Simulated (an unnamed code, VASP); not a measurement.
## Cross-check of NiSe between VASP and the unnamed code

One calculation is typed for both programs; each brings its own data sets and cutoff. How far apart do they land? The cell is taken from a series of VASP runs on this material, whose earlier steps may have relaxed, scaled or displaced it; both programs get it as it stands.

Main program and level: unnamed code; plane waves, with VASP 6.6.1 beside it; relaxation of cell and atoms at PBEsol.

## 1. Starting point

It takes space group P6_3/mmc (No. 194, hexagonal). Conventional cell: a = 3.653 Å, b = 3.653 Å, c = 5.103 Å, α = 90.00°, β = 90.00°, γ = 120.00°. Nearest to Se lie 6 Ni at 2.46 Å. Nearest to Ni lie 6 Se at 2.46 Å and 2 Ni at 2.55 Å. Farther neighbours and most contacts between anions are not listed.

## 2. VASP: relaxation of cell and atoms, PBEsol

The relaxed volume is the usual yardstick between codes: its relative difference is about their pressure difference at one cell divided by the bulk modulus.

Lines of VASP's logs that name or quote its potential files are left out.

INCAR

```
SYSTEM = NiSe
PREC = Accurate
ENCUT = 520
EDIFF = 1E-07
NELM = 100
ISMEAR = 0
SIGMA = 0.05
LREAL = .FALSE.
ALGO = Normal
GGA = PS
NBANDS = 26
ISPIN = 2
MAGMOM = 0 0 1 1
LASPH = .TRUE.
LMAXMIX = 4
LORBIT = 11
LWAVE = .FALSE.
LCHARG = .FALSE.
KPAR = 4
IBRION = 2
NSW = 50
ISIF = 3
EDIFFG = -0.005
```

POSCAR

```
NiSe
1.0
    3.6529905108      0.0000000000      0.0000000000
   -1.8264952554      3.1635825821      0.0000000000
    0.0000000000      0.0000000000      5.1028062074
Se Ni
2 2
Direct
    0.6666666667      0.3333333333      0.7500000000
    0.3333333333      0.6666666667      0.2500000000
    0.0000000000      0.0000000000      0.5000000000
    0.0000000000      0.0000000000      0.0000000000
```

KPOINTS

```
Automatic mesh
0
Gamma
16 16 10
0 0 0
```

Potentials, in the order of the species: Se and Ni (PBE family, release 64).

Command:

```sh
$ mpirun -np 4 vasp_std
```

Numbers of over 12 decimals in the logs are rounded to 6 here.

The program printed:

```text
[banner, memory and clock lines left out]
running    4 mpi-ranks, on    1 nodes
 distrk:  each k-point on    1 cores,    4 groups
 distr:  one band on    1 cores,    1 groups

 POSCAR found type information on POSCAR SeNi
 POSCAR found :  2 types and       4 ions
|                                                                             |
|               ----> ADVICE to this user running VASP <----                  |
|                                                                             |
|     You enforced a specific xc type in the INCAR file but a different       |
|     [... a line on the potential file left out ...]
|     I HOPE YOU KNOW WHAT YOU ARE DOING!                                     |
|                                                                             |

 LDA part: xc-table for (Slater+PW92), standard interpolation
 POSCAR, INCAR and KPOINTS ok, starting setup
 FFT: planning ... GRIDC
 FFT: planning ... GRID_SOFT
 FFT: planning ... GRID
 WAVECAR not read
 entering main loop
       N       E                     dE             d eps       ncg     rms          rms(c)
DAV:   1     0.213034201624E+03    0.21303E+03   -0.13977E+04 18816   0.138E+03
DAV:   2    -0.472258485349E+01   -0.21776E+03   -0.20175E+03 19002   0.298E+02
DAV:   3    -0.222358694625E+02   -0.17513E+02   -0.16649E+02 22808   0.945E+01
DAV:   4    -0.226606320931E+02   -0.42476E+00   -0.42275E+00 22006   0.140E+01
DAV:   5    -0.226696887651E+02   -0.90567E-02   -0.90551E-02 25462   0.208E+00    0.161E+01
DAV:   6    -0.249599525068E+02   -0.22903E+01   -0.20673E+01 20800   0.825E+01    0.192E+01
DAV:   7    -0.211516158836E+02    0.38083E+01   -0.78389E+00 22454   0.629E+01    0.459E+00
DAV:   8    -0.212000918085E+02   -0.48476E-01   -0.67302E-01 23066   0.661E+00    0.212E+00
DAV:   9    -0.211762115691E+02    0.23880E-01   -0.55103E-02 23510   0.368E+00    0.651E-01
DAV:  10    -0.211755113611E+02    0.70021E-03   -0.35538E-03 25720   0.531E-01    0.349E-01
DAV:  11    -0.211756270295E+02   -0.11567E-03   -0.15190E-03 25584   0.455E-01    0.913E-02
DAV:  12    -0.211756882516E+02   -0.61222E-04   -0.28197E-04 27382   0.210E-01    0.382E-02
DAV:  13    -0.211756874197E+02    0.83190E-06   -0.18102E-05 21026   0.428E-02    0.234E-02
DAV:  14    -0.211756841957E+02    0.32240E-05   -0.61972E-06 27868   0.307E-02    0.793E-03
DAV:  15    -0.211756843211E+02   -0.12542E-06   -0.19875E-06 21238   0.993E-03    0.226E-03
DAV:  16    -0.211756843778E+02   -0.56704E-07   -0.69170E-08 12368   0.290E-03
   1 F= -.21175684E+02 E0= -.21173529E+02  d E =-.211757E+02  mag=     0.0000
 curvature:   0.00 expect dE= 0.000E+00 dE for cont linesearch  0.000E+00
 trial: gam= 0.00000 g(F)=  0.498E-46 g(S)=  0.707E-05 ort = 0.000E+00 (trialstep = 0.100E+01)
 search vector abs. value=  0.707E-05
 bond charge predicted
       N       E                     dE             d eps       ncg     rms          rms(c)
DAV:   1    -0.211757125128E+02   -0.28192E-04   -0.51009E-04 22272   0.204E-01    0.408E-02
DAV:   2    -0.211757136105E+02   -0.10977E-05   -0.13926E-04 22226   0.220E-01    0.381E-02
DAV:   3    -0.211756910364E+02    0.22574E-04   -0.50731E-05 22446   0.151E-01    0.136E-02
DAV:   4    -0.211756881168E+02    0.29195E-05   -0.67820E-06 22758   0.275E-02    0.281E-03
DAV:   5    -0.211756879731E+02    0.14371E-06   -0.43483E-07 19728   0.937E-03    0.106E-03
DAV:   6    -0.211756879787E+02   -0.55625E-08   -0.12235E-07 11050   0.390E-03
   2 F= -.21175688E+02 E0= -.21173533E+02  d E =-.360091E-05  mag=     0.0000
 trial-energy change:   -0.000004  1 .order   -0.000005   -0.000007   -0.000002
 step:   1.4841(harm=  1.4841)  dis= 0.00000  next Energy=   -21.175690 (dE=-0.525E-05)
 reached required accuracy - stopping structural energy minimisation
```

OUTCAR, selected parts (step 2):

```text
ion  position               nearest neighbor table
   1  0.667  0.333  0.750-   3 2.46   4 2.46   3 2.46   4 2.46   3 2.46   4 2.46
   2  0.333  0.667  0.250-   3 2.46   4 2.46   3 2.46   4 2.46   3 2.46   4 2.46
   3  0.000  0.000  0.500-   1 2.46   2 2.46   2 2.46   1 2.46   1 2.46   2 2.46   4 2.55   4 2.55

  LATTYP: Found a hexagonal cell.
 ALAT       =     3.6529905108
 C/A-ratio  =     1.3968846052

 Subroutine GETGRP returns: Found 24 space group operations
 (whereof 12 operations were pure point group operations)

The static configuration has the point symmetry D_3d.
 The point group associated with its full space group is D_6h.

 Found    180 irreducible k-points:

   k-points           NKPTS =    180   k-points in BZ     NKDIM =    180   number of bands    NBANDS=     26

   dimension x,y,z NGX =    28 NGY =   28 NGZ =   40
   dimension x,y,z NGXF=    56 NGYF=   56 NGZF=   80

   ENCUT  =  520.0 eV  38.22 Ry    6.18 a.u.   6.79  6.79  9.49*2*pi/ulx,y,z

   NELECT =      32.0000    total number of electrons

 k-points in reciprocal lattice and weights: Automatic mesh
   0.00000000  0.00000000  0.00000000       0.000
   0.06250000  0.00000000  0.00000000       0.002
   0.12500000  0.00000000  0.00000000       0.002
   0.18750000  0.00000000  0.00000000       0.002
   0.25000000  0.00000000  0.00000000       0.002
   0.31250000  0.00000000  0.00000000       0.002
   0.37500000  0.00000000  0.00000000       0.002
   0.43750000  0.00000000  0.00000000       0.002
   0.50000000  0.00000000  0.00000000       0.001
[...]
0.37500000  0.25000000  0.50000000       0.002
   0.31250000  0.31250000  0.50000000       0.002

 average (electrostatic) potential at core
       1 -51.3637       2 -51.3637       3 -83.3579       4 -83.3579

 E-fermi :   7.8525

 spin component 1
 k-point     1 :       0.0000    0.0000    0.0000
  band No.  band energies     occupation
    ...
     11       6.3979      1.00000
     12       6.3979      1.00000
     13       6.5666      1.00000
     14       6.5666      1.00000
     15       7.7822      0.97673
     16       8.1342      0.00000
     17       9.3943      0.00000
     18       9.3943      0.00000
     19      10.4695      0.00000
     20      11.4545      0.00000
    ...

 k-point     2 :       0.0625    0.0000    0.0000
  band No.  band energies     occupation
    ...
     11       6.2648      1.00000
     12       6.4342      1.00000
     13       6.5557      1.00000
     14       6.5660      1.00000
     15       7.7675      0.99192
     16       8.2206      0.00000
     17       9.0778      0.00000
     18       9.3771      0.00000
     19      10.9070      0.00000
     20      11.7656      0.00000
    ...

 k-point     3 :       0.1250    0.0000    0.0000
  band No.  band energies     occupation
    ...
     11       6.0874      1.00000
     12       6.4793      1.00000
     13       6.5326      1.00000
     14       6.5646      1.00000
     15       7.7199      0.99991
     16       8.4182      0.00000
     17       8.5748      0.00000
     18       9.3569      0.00000
     19      11.5828      0.00000
     20      12.5427      0.00000
    ...

 k-point     4 :       0.1875    0.0000    0.0000
  band No.  band energies     occupation
    ...
     11       6.0044      1.00000
     12       6.4558      1.00000
     13       6.5071      1.00000
     14       6.5631      1.00000
     15       7.6254      1.00000
     16       8.0812      0.00000
     17       8.6110      0.00000
     18       9.3833      0.00000
     19      11.9884      0.00000
     20      13.2024      0.00000
    ...

 k-point     5 :       0.2500    0.0000    0.0000
  band No.  band energies     occupation
    ...
     12       6.3571      1.00000
     13       6.4817      1.00000
     14       6.5623      1.00000
     15       7.4593      1.00000
     16       7.6344      1.00000
     17       8.7120      0.00000
     18       9.4660      0.00000
     19      12.0061      0.00000
     20      13.4216      0.00000
     21      13.8743      0.00000
    ...

 k-point     6 :       0.3125    0.0000    0.0000
  band No.  band energies     occupation
    ...
     12       6.2212      1.00000
     13       6.4573      1.00000
     14       6.5633      1.00000
     15       7.2008      1.00000
     16       7.2739      1.00000
     17       8.7068      0.00000
     18       9.5763      0.00000
     19      11.9134      0.00000
     20      13.1547      0.00000
     21      13.4465      0.00000
    ...

  Total       -0.0098062     -0.0098062      0.0050396      0.0000000      0.0000000      0.0000000
  in kB       -0.2663713     -0.2663713      0.1368944      0.0000000      0.0000000      0.0000000
  external PRESSURE =      -0.1319494 kB  Pullay stress =       0.0000000 kB

  energy-cutoff  :      520.00
  volume of cell :       58.98
      direct lattice vectors                 reciprocal lattice vectors
     3.652828732  0.000000000  0.000000000     0.273760440  0.158055664 -0.000000000
    -1.826414366  3.163442478  0.000000000     0.000000000  0.316111327 -0.000000000
     0.000000000  0.000000000  5.104261436     0.000000000 -0.000000000  0.195914730

 POSITION                                       TOTAL-FORCE (eV/Angst)
 -----------------------------------------------------------------------------------
      1.82641      1.05448      3.82820         0.000000     -0.000000      0.000000
     -0.00000      2.10896      1.27607        -0.000000     -0.000000      0.000000
      0.00000      0.00000      2.55213         0.000000     -0.000000      0.000000
      0.00000      0.00000      0.00000         0.000000      0.000000      0.000000
 -----------------------------------------------------------------------------------
    total drift:                               -0.000000      0.000000     -0.000000

  FREE ENERGIE OF THE ION-ELECTRON SYSTEM (eV)
  ---------------------------------------------------
  free  energy   TOTEN  =       -21.1756879787 eV

  energy  without entropy=      -21.1713779313  energy(sigma->0) =      -21.17353295

 reached required accuracy - stopping structural energy minimisation

 total charge
# of ion       s       p       d       tot
------------------------------------------
    1        1.479   2.243   0.091   3.813
    2        1.479   2.243   0.091   3.813
    3        0.412   0.466   8.463   9.341
    4        0.412   0.466   8.463   9.341
--------------------------------------------------
tot          3.783   5.418  17.107  26.308

 magnetization (x)
# of ion       s       p       d       tot
------------------------------------------
    1        0.000  -0.000   0.000  -0.000
    2        0.000  -0.000   0.000  -0.000
    3        0.000   0.000   0.000   0.000
    4        0.000   0.000   0.000   0.000
--------------------------------------------------
tot          0.000   0.000   0.000   0.000

[... 3 further parts left out ...]
```

CONTCAR:

```
NiSe
   1.00000000000000
     3.6528287321490365    0.0000000000000000    0.0000000000000000
    -1.8264143660745182    3.1634424776784802    0.0000000000000000
     0.0000000000000000    0.0000000000000000    5.1042614363553964
  Se              Ni
     2     2
Direct
     0.6666666667000030    0.3333333332999970    0.7500000000000000
     0.3333333332999970    0.6666666667000030    0.2500000000000000
     0.0000000000000000    0.0000000000000000    0.5000000000000000
     0.0000000000000000    0.0000000000000000    0.0000000000000000
```

(Continued in part 2 of 2.)

[Lines on the potential files, build, host, timing and source positions are cut from VASP's logs without a mark.]

[Logs are printed without paths, hosts, clocks, repeated set-up lines and the standing remarks that a program may print on its own settings, such as how far it seeks lower states.]

[Hosts, paths, dates, database ids (printed as entryN), source tags and the programs' standing remarks are cut or masked in the printed files.]
